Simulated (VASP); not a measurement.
# OsW (P-6m2) in VASP: single point with PBEsol

Aim: the single point of OsW with PBEsol.

All numbers are computed with VASP 6.6.1; they aren't measurements. Logs are shortened: lines on timing, memory, paths and dates and some standing lists are left out, and cuts for length are marked.

### 1 The cell of the first run

It takes space group P-6m2 (No. 187, hexagonal). The conventional cell has a = 2.743 Å, b = 2.743 Å, c = 4.357 Å, α = 90.00°, β = 90.00°, γ = 120.00°. Within 3.6 Å of Os (site symmetry -6m2) lie 6 W at 2.69 Å and 6 Os at 2.74 Å. W (site symmetry -6m2) has 6 Os at 2.69 Å and 6 W at 2.74 Å within 3.6 Å.

### 2 Single point, PBEsol (Ru replaced by Os, lengths x 0.996, strained)

INCAR reads:

```
SYSTEM = OsW
PREC     = Accurate       ! precision mode
ENCUT    = 500            ! plane-wave cutoff, eV
EDIFF    = 1E-6           ! SCF threshold, eV
ISMEAR   = 0              ! smearing method
SIGMA    = 0.1            ! smearing width, eV
LREAL    = .False.        ! projectors in reciprocal space
LASPH    = .True.         ! aspherical terms in the spheres
NELM     = 120            ! most SCF steps
ALGO     = Normal         ! electronic algorithm
ISIF     = 2              ! what is computed and relaxed
LWAVE    = .False.        ! write WAVECAR
LCHARG   = .False.        ! write CHGCAR
GGA      = PS             ! functional
NBANDS   = 22             ! bands
GGA_COMPAT= .False.
```

KPOINTS reads:

```
regular mesh
0
Gamma
  18 18 10
  0 0 0
```

POSCAR reads:

```
OsW
1.0
    2.7426345148      0.0000000000      0.0000000000
   -1.3713172574      2.3751911631      0.0000000000
    0.0000000000      0.0000000000      4.3565797774
Os W
1 1
Direct
    0.0000000000      0.0000000000      0.5000000000
    0.6666666700      0.3333333300      0.0000000000
```

Potentials or basis: VASP PAW PBE potentials, release 64 (Os_sv_GW, W_sv).

The run is started by

```bash
$ cat potpaw_PBE.64/Os_sv_GW/POTCAR potpaw_PBE.64/W_sv/POTCAR > POTCAR
$ mpirun -np 1 vasp_std > vasp.out
```

OUTCAR:

```text
SYSTEM = OsW
   PREC = Accurate
   ENCUT = 500
   EDIFF = 1E-6
   ISMEAR = 0
   LREAL = .False.
   LASPH = .True.
   NELM = 120
   ISIF = 2
   GGA = PS

 ion  position               nearest neighbor table
   1  0.000  0.000  0.500-   2 2.69   2 2.69   2 2.69   2 2.69   2 2.69   2 2.69
   2  0.667  0.333  0.000-   1 2.69   1 2.69   1 2.69   1 2.69   1 2.69   1 2.69

  LATTYP: Found a hexagonal cell.
 ALAT       =     2.7426345148
 C/A-ratio  =     1.5884653073

  Lattice vectors:

 A1 = (   2.7426345148,   0.0000000000,   0.0000000000)
 A2 = (  -1.3713172574,   2.3751911631,   0.0000000000)
 A3 = (   0.0000000000,   0.0000000000,   4.3565797774)

Analysis of symmetry for initial positions (statically):
=====================================================================
 Subroutine PRICEL returns:
 Original cell was already a primitive cell.

 Routine SETGRP: Setting up the symmetry group for a
 hexagonal supercell.

 Subroutine GETGRP returns: Found 12 space group operations
 (whereof 12 operations were pure point group operations)
 out of a pool of 24 trial point group operations.

The static configuration has the point symmetry D_3h.

Analysis of symmetry for dynamics (positions and initial velocities):
=====================================================================
 Subroutine PRICEL returns:
 Original cell was already a primitive cell.

 Routine SETGRP: Setting up the symmetry group for a
 hexagonal supercell.

 Subroutine GETGRP returns: Found 12 space group operations
 (whereof 12 operations were pure point group operations)
 out of a pool of 24 trial point group operations.

The dynamic configuration has the point symmetry D_3h.

 Subroutine INISYM returns: Found 12 space group operations
 (whereof 12 operations are pure point group operations),
 and found     1 'primitive' translations

----------------------------------------------------------------------------------------

                                     Primitive cell

  volume of cell :      28.3800

  direct lattice vectors                    reciprocal lattice vectors
     2.742634515  0.000000000  0.000000000     0.364612928  0.210509372  0.000000000
    -1.371317257  2.375191163  0.000000000     0.000000000  0.421018744  0.000000000
     0.000000000  0.000000000  4.356579777     0.000000000  0.000000000  0.229537860

  length of vectors
     2.742634515  2.742634515  4.356579777     0.421018744  0.421018744  0.229537860

  position of ions in fractional coordinates (direct lattice)
     0.000000000  0.000000000  0.500000000
[... 77 lines left out ...]
   NELM   =    120;   NELMIN=  2; NELMDL= -5     # of ELM steps
   EDIFF  = 0.1E-05   stopping-criterion for ELM
   LREAL  =      F    real-space projection
   EDIFFG = 0.1E-04   stopping-criterion for IOM
   NSW    =      0    number of steps for IOM
   IBRION =     -1    ionic relax: 0-MD 1-quasi-New 2-CG
   NFREE  =      0    steps in history (QN), initial steepest desc. (CG)
   ISIF   =      2    stress and relaxation
   ISYM   =      2    0-nonsym 1-usesym 2-fastsym
   POTIM  = 0.5000    time-step for ionic-motion
   TEBEG  =    0.0;   TEEND  =   0.0 temperature during run
   PSTRESS=    0.0 pullay stress
   NELECT =      30.0000    total number of electrons
   NUPDOWN=      -1.0000    fix difference up-down
   EMIN   =  10.00;   EMAX   =-10.00  energy-range for DOS
   EFERMI =   0.00;   METHOD = LEGACY
   ISMEAR =     0;   SIGMA  =   0.10  broadening in eV -4-tet -1-fermi 0-gaus
   EFERMI_NEDOS =   21; number of points for ismear=-14 and -15
   IALGO  =     38    algorithm
   IMIX   =      4    mixing-type and parameters
     AMIX     =   0.40;   BMIX     =  1.00
     AMIX_MAG =   1.60;   BMIX_MAG =  1.00
  volume/ion in A,a.u.               =      14.19        95.76
  Fermi-wavevector in a.u.,A,eV,Ry     =   1.667674  3.151447 37.839666  2.781137
  Thomas-Fermi vector in A             =   2.753655
   LORBIT       =      0    0 simple, 1 ext, 2 COOP (PROOUT), +10 PAW based schemes
   GGA     = PS    functional components
   LHFCALC =     F    Hartree Fock is set to
   AEXX    =    0.0000 exact exchange contribution
   IVDW    =     0    specifies the selected vdW correction
   LEPSILON=     F    determine dielectric tensor
   LRPA    =     F    only Hartree local field effects (RPA)
 non-spin polarized calculation
 Gauss-broadening in eV      SIGMA  =   0.10
  energy-cutoff  :      500.00
  volume of cell :       28.38
 maximum number of plane-waves:       744
 NGX is ok and might be reduce to    20
   NGX =  9   NGY =  9   NGZ = 15

 number of electron      30.0000003 magnetization

 Free energy of the ion-electron system (eV)
  ---------------------------------------------------
  ext. energy  EPLUGINS =         0.00000000
  ---------------------------------------------------
  free energy    TOTEN  =       -26.88401141 eV

  energy without entropy =      -26.87682658  energy(sigma->0) =      -26.88041900

 E-fermi :  12.6573     XC(G=0): -14.5189

 val. band max:       12.6543881720   @ k =   0.4444   0.0556   0.5000
 cond. band min:      12.6598940859   @ k =   0.3333   0.2778   0.3000
 fundamental gap:      0.0055059139
 Fermi energy:        12.6573474350

 k-point     1 :       0.0000    0.0000    0.0000
  band No.  band energies     occupation
      1     -73.2801      2.00000
      2     -60.7942      2.00000
      3     -32.7180      2.00000
      4     -32.3546      2.00000
      5     -32.3546      2.00000
      6     -25.1219      2.00000
[... 589 lines left out ...]
     21      23.3783      0.00000
     22      24.0393      0.00000

 [... further k-points ...]

------------------------ aborting loop because EDIFF is reached ----------------------------------------

  FORCE on cell =-STRESS in cart. coord.  units (eV):
  Direction    XX          YY          ZZ          XY          YZ          ZX
  --------------------------------------------------------------------------------------
  -------------------------------------------------------------------------------------
  Total        2.4207990      2.4207990      3.7593791     -0.0000000      0.0000000      0.0000000
  in kB      136.6649476    136.6649476    212.2337880     -0.0000000      0.0000000      0.0000000
  external PRESSURE =     161.8545611 kB  Pullay stress =       0.0000000 kB

 VOLUME and BASIS-vectors are now :
 -----------------------------------------------------------------------------
  energy-cutoff  :      500.00
  volume of cell :       28.38
      direct lattice vectors                 reciprocal lattice vectors
     2.742634515  0.000000000  0.000000000     0.364612928  0.210509372  0.000000000
    -1.371317257  2.375191163  0.000000000     0.000000000  0.421018744  0.000000000
     0.000000000  0.000000000  4.356579777     0.000000000  0.000000000  0.229537860

 POSITION                                       TOTAL-FORCE (eV/Angst)
 -----------------------------------------------------------------------------------
      0.00000      0.00000      2.17829         0.000000      0.000000      0.000000
      1.37132      0.79173      0.00000        -0.000000      0.000000      0.000000
 -----------------------------------------------------------------------------------
    total drift:                               -0.000013      0.000007     -0.000000

  FREE ENERGIE OF THE ION-ELECTRON SYSTEM (eV)
  ---------------------------------------------------
  free  energy   TOTEN  =       -26.8840114108 eV

  energy  without entropy=      -26.8768265839  energy(sigma->0) =      -26.88041900
```

OSZICAR:

```text
N       E                     dE             d eps       ncg     rms          rms(c)
DAV:   1     0.359340074978E+03    0.35934E+03   -0.18418E+04  9776   0.154E+03
DAV:   2    -0.140059263874E+02   -0.37335E+03   -0.36028E+03 11066   0.496E+02
DAV:   3    -0.295965429813E+02   -0.15591E+02   -0.15322E+02 11522   0.104E+02
DAV:   4    -0.297183257858E+02   -0.12178E+00   -0.12166E+00 10662   0.993E+00
DAV:   5    -0.297191803536E+02   -0.85457E-03   -0.85456E-03 11734   0.842E-01    0.850E+01
DAV:   6    -0.288813139024E+02    0.83787E+00   -0.17992E+01 11424   0.250E+01    0.525E+01
DAV:   7    -0.297746325470E+02   -0.89332E+00   -0.22902E+01 11352   0.294E+01    0.236E+01
DAV:   8    -0.269422347235E+02    0.28324E+01   -0.11253E+01 12244   0.194E+01    0.633E+00
DAV:   9    -0.268848972111E+02    0.57338E-01   -0.49977E-01 11000   0.474E+00    0.214E+00
DAV:  10    -0.268847279117E+02    0.16930E-03   -0.15228E-02 10986   0.848E-01    0.772E-01
DAV:  11    -0.268840488241E+02    0.67909E-03   -0.16200E-03 11624   0.287E-01    0.199E-01
DAV:  12    -0.268840118215E+02    0.37003E-04   -0.15243E-04 11022   0.987E-02    0.798E-02
DAV:  13    -0.268840114108E+02    0.41069E-06   -0.75227E-06 11394   0.236E-02
   1 F= -.26884011E+02 E0= -.26880419E+02  d E =-.718483E-02
```

stdout:

```text
POSCAR found type information on POSCAR OsW
 POSCAR found :  2 types and       2 ions
 scaLAPACK will be used
 -----------------------------------------------------------------------------
|                                                                             |
|                                                                             |
|     You enforced a specific xc type in the INCAR file but a different       |
|     I HOPE YOU KNOW WHAT YOU ARE DOING!                                     |
|                                                                             |
 -----------------------------------------------------------------------------

 LDA part: xc-table for (Slater+PW92), standard interpolation
 POSCAR, INCAR and KPOINTS ok, starting setup
 FFT: planning ... GRIDC
 FFT: planning ... GRID_SOFT
 FFT: planning ... GRID
 WAVECAR not read
 entering main loop
```

Run time: 92 s. Hardware: 1 thread of Intel Xeon Platinum 8488C (Sapphire Rapids), shared host; peak memory 0.26 GiB.

Results:

```
Free energy            : -26.8840 eV
Pressure               : 16.2 GPa
Band gap on the k mesh : zero (bands 15 and 16 overlap by 3.22 eV)
```

Caveat: the cell differs from its parent crystal (Ru replaced by Os, lengths x 0.996, strained); the cell stands under pressure; the PAW data sets were made with another functional, which shifts forces and pressure a little; spin-orbit coupling is left out, which moves the levels of the heavy elements.
